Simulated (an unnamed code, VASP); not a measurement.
# LaZn: VASP beside the unnamed code

Wanted: the spread between two codes on one cell, functional and k mesh. The cell is taken from a series of runs on this material, whose earlier steps may have relaxed, scaled, displaced or heated it; both programs get it as it stands.

Calculated with the unnamed code; plane waves, with VASP 6.6.1 beside it; PBEsol.

## Step 1: Starting point

The structure is cubic, space group Pm-3m (No. 221). The conventional cell has a = 3.689 Å, b = 3.689 Å, c = 3.689 Å, α = 90.00°, β = 90.00°, γ = 90.00°. La has 8 Zn at 3.20 Å nearest. Nearest to Zn lie 8 La at 3.20 Å. Farther neighbours are not listed.

## Step 2: VASP: relaxation of cell and atoms, PBEsol

The relaxed volume is the usual yardstick between codes: in a stiff, nearly cubic crystal its relative difference is about their pressure difference at one cell divided by the bulk modulus.

Lines of VASP's logs that name or quote its potential files are left out.

INCAR

```
  ALGO = Fast
  EDIFF = 1E-7
  EDIFFG = -0.001
  ENCUT = 600
  GGA = PS
  IBRION = 2
  ISIF = 3
  ISMEAR = 1
  LASPH = T
  LCHARG = F
  LREAL = F
  LWAVE = F
  NELM = 60
  NSW = 80
  PREC = Accurate
  SIGMA = 0.2
```

POSCAR

```
LaZn
1.0
    3.6892734302      0.0000000000      0.0000000000
    0.0000000000      3.6892734302      0.0000000000
    0.0000000000      0.0000000000      3.6892734302
La Zn
1 1
Direct
    0.5000000000      0.5000000000      0.5000000000
    0.0000000000      0.0000000000      0.0000000000
```

KPOINTS

```
k-points
0
Gamma
  12 12 12
```

The projector-augmented-wave data sets are La and Zn (PBE family, release 64).

The run is started by

```console
> mpirun -np 1 vasp_std > vasp.out
```

Numbers of over 12 decimals in the logs are rounded to 6 here.

What it wrote:

```text
[banner, memory and clock lines left out]
POSCAR found type information on POSCAR LaZn
 POSCAR found :  2 types and       2 ions
|                                                                             |
|                                                                             |
|     You enforced a specific xc type in the INCAR file but a different       |
|     [... a line on the potential file left out ...]
|     I HOPE YOU KNOW WHAT YOU ARE DOING!                                     |
|                                                                             |

 LDA part: xc-table for (Slater+PW92), standard interpolation
 POSCAR, INCAR and KPOINTS ok, starting setup
 FFT: planning ... GRIDC
 FFT: planning ... GRID_SOFT
 FFT: planning ... GRID
 WAVECAR not read
 entering main loop
N       E                     dE             d eps       ncg     rms          rms(c)
DAV:   1     0.178885164510E+03    0.17889E+03   -0.10728E+04  2536   0.260E+03
DAV:   2     0.163708590563E+02   -0.16251E+03   -0.16083E+03  3656   0.334E+02
DAV:   3    -0.665915391320E+01   -0.23030E+02   -0.22278E+02  4149   0.145E+02
DAV:   4    -0.780034832681E+01   -0.11412E+01   -0.11212E+01  4667   0.246E+01
DAV:   5    -0.786128862541E+01   -0.60940E-01   -0.60790E-01  3657   0.532E+00    0.384E+00
RMM:   6    -0.751018031474E+01    0.35111E+00   -0.29599E+00  3195   0.197E+01    0.213E+00
RMM:   7    -0.750184824987E+01    0.83321E-02   -0.24387E-01  3523   0.675E+00    0.113E+00
RMM:   8    -0.749719866058E+01    0.46496E-02   -0.10779E-01  3561   0.380E+00    0.314E-01
RMM:   9    -0.749828101790E+01   -0.10824E-02   -0.37237E-02  3645   0.177E+00    0.957E-02
RMM:  10    -0.749857933081E+01   -0.29831E-03   -0.97689E-03  3757   0.945E-01    0.414E-02
RMM:  11    -0.749898695079E+01   -0.40762E-03   -0.40736E-03  4053   0.450E-01    0.541E-02
RMM:  12    -0.749904232209E+01   -0.55371E-04   -0.13588E-03  3755   0.380E-01    0.226E-02
RMM:  13    -0.749911285122E+01   -0.70529E-04   -0.75624E-04  4263   0.192E-01    0.114E-02
RMM:  14    -0.749914156669E+01   -0.28715E-04   -0.34861E-04  3966   0.163E-01    0.858E-03
[...]
RMM:  29    -0.749923588831E+01   -0.49492E-06   -0.54460E-06  2539   0.126E-02    0.164E-03
RMM:  30    -0.749923614449E+01   -0.25618E-06   -0.30623E-06  2573   0.132E-02    0.394E-04
RMM:  31    -0.749923646329E+01   -0.31881E-06   -0.33563E-06  2302   0.115E-02    0.149E-04
RMM:  32    -0.749923666120E+01   -0.19791E-06   -0.19991E-06  2234   0.986E-03    0.147E-04
RMM:  33    -0.749923682393E+01   -0.16272E-06   -0.17392E-06  2113   0.945E-03    0.238E-04
RMM:  34    -0.749923695842E+01   -0.13449E-06   -0.13972E-06  2056   0.871E-03    0.128E-04
RMM:  35    -0.749923708011E+01   -0.12169E-06   -0.12885E-06  1974   0.872E-03    0.142E-04
RMM:  36    -0.749923713014E+01   -0.50027E-07   -0.51285E-07  1913   0.788E-03
   1 F= -.74992371E+01 E0= -.75005696E+01  d E =-.749924E+01
       N       E                     dE             d eps       ncg     rms          rms(c)
DAV:   1    -0.749935624960E+01   -0.11917E-03   -0.22026E-03  3626   0.634E-01    0.729E-02
RMM:   2    -0.749924961887E+01    0.10663E-03   -0.48585E-04  3086   0.311E-01    0.246E-02
RMM:   3    -0.749923984284E+01    0.97760E-05   -0.87041E-05  3305   0.130E-01    0.107E-02
RMM:   4    -0.749923972136E+01    0.12148E-06   -0.22413E-05  3552   0.412E-02    0.409E-03
RMM:   5    -0.749923970031E+01    0.21048E-07   -0.32084E-06  2925   0.233E-02    0.133E-03
RMM:   6    -0.749923984578E+01   -0.14547E-06   -0.12973E-06  2438   0.140E-02    0.342E-04
RMM:   7    -0.749923987238E+01   -0.26595E-07   -0.57279E-07  2064   0.909E-03
   2 F= -.74992399E+01 E0= -.75005740E+01  d E =-.274224E-05
       N       E                     dE             d eps       ncg     rms          rms(c)
DAV:   1    -0.749924609413E+01   -0.62484E-05   -0.10886E-04  3577   0.141E-01    0.163E-02
RMM:   2    -0.749924090957E+01    0.51846E-05   -0.24135E-05  3046   0.677E-02    0.548E-03
RMM:   3    -0.749924034834E+01    0.56123E-06   -0.40518E-06  2991   0.291E-02    0.241E-03
RMM:   4    -0.749924022943E+01    0.11891E-06   -0.11335E-06  2367   0.121E-02    0.940E-04
RMM:   5    -0.749924016318E+01    0.66244E-07   -0.26331E-07  1848   0.111E-02
   3 F= -.74992402E+01 E0= -.75005740E+01  d E =-.303305E-05
[... lines that VASP prints between these steps are left out, but for these:]
WARNING in EDDRMM: call to ZHEGV failed, returncode =   6  3     12
WARNING in EDDRMM: call to ZHEGV failed, returncode =   6  3     12
WARNING in EDDRMM: call to ZHEGV failed, returncode =   6  3     10
WARNING in EDDRMM: call to ZHEGV failed, returncode =   8  4     11
WARNING in EDDRMM: call to ZHEGV failed, returncode =   6  3     10
WARNING in EDDRMM: call to ZHEGV failed, returncode =   8  4      1
WARNING in EDDRMM: call to ZHEGV failed, returncode =   8  4      1
WARNING in EDDRMM: call to ZHEGV failed, returncode =   8  4      1
WARNING in EDDRMM: call to ZHEGV failed, returncode =   8  4      1
 num prob WARNING in EDDRMM: call to ZHEGV failed, returncode =   6  3      9
WARNING in EDDRMM: call to ZHEGV failed, returncode =   8  4     11
WARNING in EDDRMM: call to ZHEGV failed, returncode =   8  4      1
WARNING in EDDRMM: call to ZHEGV failed, returncode =   8  4     12
WARNING in EDDRMM: call to ZHEGV failed, returncode =   6  3     11
 reached required accuracy - stopping structural energy minimisation
```

Parts of OUTCAR (step 2):

```text
 ion  position               nearest neighbor table
   1  0.500  0.500  0.500-   2 3.20   2 3.20   2 3.20   2 3.20   2 3.20   2 3.20   2 3.20   2 3.20

   2  0.000  0.000  0.000-   1 3.20   1 3.20   1 3.20   1 3.20   1 3.20   1 3.20   1 3.20   1 3.20

----------------------------------------------------------------------------------------

  volume of cell :      50.2137

  direct lattice vectors                    reciprocal lattice vectors
     3.689273430  0.000000000  0.000000000     0.271056082  0.000000000  0.000000000
     0.000000000  3.689273430  0.000000000     0.000000000  0.271056082  0.000000000
     0.000000000  0.000000000  3.689273430     0.000000000  0.000000000  0.271056082

 Following reciprocal coordinates:
            Coordinates               Weight
  0.000000  0.000000  0.000000      1.000000
  0.083333  0.000000  0.000000      6.000000
  0.166667  0.000000  0.000000      6.000000
  0.250000  0.000000  0.000000      6.000000
  0.333333  0.000000  0.000000      6.000000
  0.416667  0.000000  0.000000      6.000000
  0.500000  0.000000  0.000000      3.000000
  0.083333  0.083333  0.000000     12.000000
  0.166667  0.083333  0.000000     24.000000
  0.250000  0.083333  0.000000     24.000000
  0.333333  0.083333  0.000000     24.000000
  0.416667  0.083333  0.000000     24.000000
  0.500000  0.083333  0.000000     12.000000
  0.166667  0.166667  0.000000     12.000000
  0.250000  0.166667  0.000000     24.000000
  0.333333  0.166667  0.000000     24.000000
  0.416667  0.166667  0.000000     24.000000
  0.500000  0.166667  0.000000     12.000000
  0.250000  0.250000  0.000000     12.000000
  0.333333  0.250000  0.000000     24.000000
  0.416667  0.250000  0.000000     24.000000
  0.500000  0.250000  0.000000     12.000000
  0.333333  0.333333  0.000000     12.000000
  0.416667  0.333333  0.000000     24.000000
 [... further k-points ...]
   k-points           NKPTS =     84   k-points in BZ     NKDIM =     84   number of bands    NBANDS=     15
[...]
15       8.3194     -0.00000

 k-point    12 :       0.4167    0.0833    0.0000
  band No.  band energies     occupation
      1     -26.0738      2.00000
      2     -10.3725      2.00000
      3      -9.4452      2.00000
      4      -9.3735      2.00000
      5      -0.5159      2.00000
      6      -0.4159      2.00000
      7      -0.4141      2.00000
      8      -0.4013      2.00000
      9      -0.3777      2.00000
     10       2.7208      2.00000
     11       4.5898      2.00000
     12       6.6348      0.19770
     13       7.6146     -0.00000
     14       7.8304     -0.00000
     15       8.4626     -0.00000

 k-point    13 :       0.5000    0.0833    0.0000
  band No.  band energies     occupation
      1     -26.0681      2.00000
      2     -10.4312      2.00000
      3      -9.4386      2.00000
      4      -9.3674      2.00000
      5      -0.5125      2.00000
      6      -0.4153      2.00000
      7      -0.4092      2.00000
      8      -0.4055      2.00000
      9      -0.3652      2.00000
     10       3.1976      2.00000
     11       4.0616      2.00000
     12       6.6911      0.00036
     13       7.5255     -0.00000
     14       7.7562     -0.00000
     15       8.4609     -0.00000

 k-point    14 :       0.1667    0.1667    0.0000
  band No.  band energies     occupation
      1     -26.1164      2.00000
      2      -9.7265      2.00000
      3      -9.6764      2.00000
      4      -9.4183      2.00000
      5      -0.5322      2.00000
      6      -0.4888      2.00000
      7      -0.4311      2.00000
      8      -0.4267      2.00000
      9      -0.3955      2.00000
     10       1.2449      2.00000
     11       6.2059      2.04751
     12       6.5422      0.83708
     13       7.6066     -0.00000
     14       8.3150     -0.00000
     15       8.3479     -0.00000

 [... further k-points ...]

------------------------ aborting loop because EDIFF is reached ----------------------------------------

  FORCE on cell =-STRESS in cart. coord.  units (eV):
  Direction    XX          YY          ZZ          XY          YZ          ZX
  --------------------------------------------------------------------------------------
  augment    -8.35062    -8.35062    -8.35062    -0.00000     0.00000     0.00000
  -------------------------------------------------------------------------------------
  Total        0.0018234      0.0018234      0.0018234      0.0000000      0.0000000      0.0000000
  in kB        0.0582103      0.0582103      0.0582103      0.0000000      0.0000000      0.0000000
  external PRESSURE =       0.0582103 kB  Pullay stress =       0.0000000 kB

 VOLUME and BASIS-vectors are now :
 -----------------------------------------------------------------------------
  energy-cutoff  :      600.00
  volume of cell :       50.19
      direct lattice vectors                 reciprocal lattice vectors
     3.688616000 -0.000000000 -0.000000000     0.271104393  0.000000000 -0.000000000
    -0.000000000  3.688616000 -0.000000000     0.000000000  0.271104393 -0.000000000
     0.000000000  0.000000000  3.688616000     0.000000000  0.000000000  0.271104393

 POSITION                                       TOTAL-FORCE (eV/Angst)
 -----------------------------------------------------------------------------------
      1.84431      1.84431      1.84431         0.000000     -0.000000      0.000000
      0.00000      0.00000      0.00000        -0.000000      0.000000      0.000000
 -----------------------------------------------------------------------------------
    total drift:                                0.000000     -0.000000     -0.000000

  FREE ENERGIE OF THE ION-ELECTRON SYSTEM (eV)
  ---------------------------------------------------
  free  energy   TOTEN  =        -7.4992401632 eV

  energy  without entropy=       -7.5032417449  energy(sigma->0) =       -7.50057402

 reached required accuracy - stopping structural energy minimisation

[... 10 further parts left out ...]
```

CONTCAR:

```
LaZn
   1.00000000000000
     3.6886159996230434   -0.0000000000000000   -0.0000000000000000
    -0.0000000000000000    3.6886159996230434   -0.0000000000000000
     0.0000000000000000    0.0000000000000000    3.6886159996230434
  La              Zn
     1     1
Direct
     0.5000000000000000    0.5000000000000000    0.5000000000000000
     0.0000000000000000    0.0000000000000000    0.0000000000000000
```

[end of part 1 of 2]

[Lines on the potential files, build, host, timing and source positions are cut from VASP's logs without a mark.]

[Logs are printed without paths, hosts, clocks, repeated set-up lines and the standing remarks that a program may print on its own settings, such as how far it seeks lower states.]

[Hosts, paths, dates, database ids (printed as entryN), source tags and the programs' standing remarks are cut or masked in the printed files.]

[VASP runs that did not converge can be left out without a line of their own.]
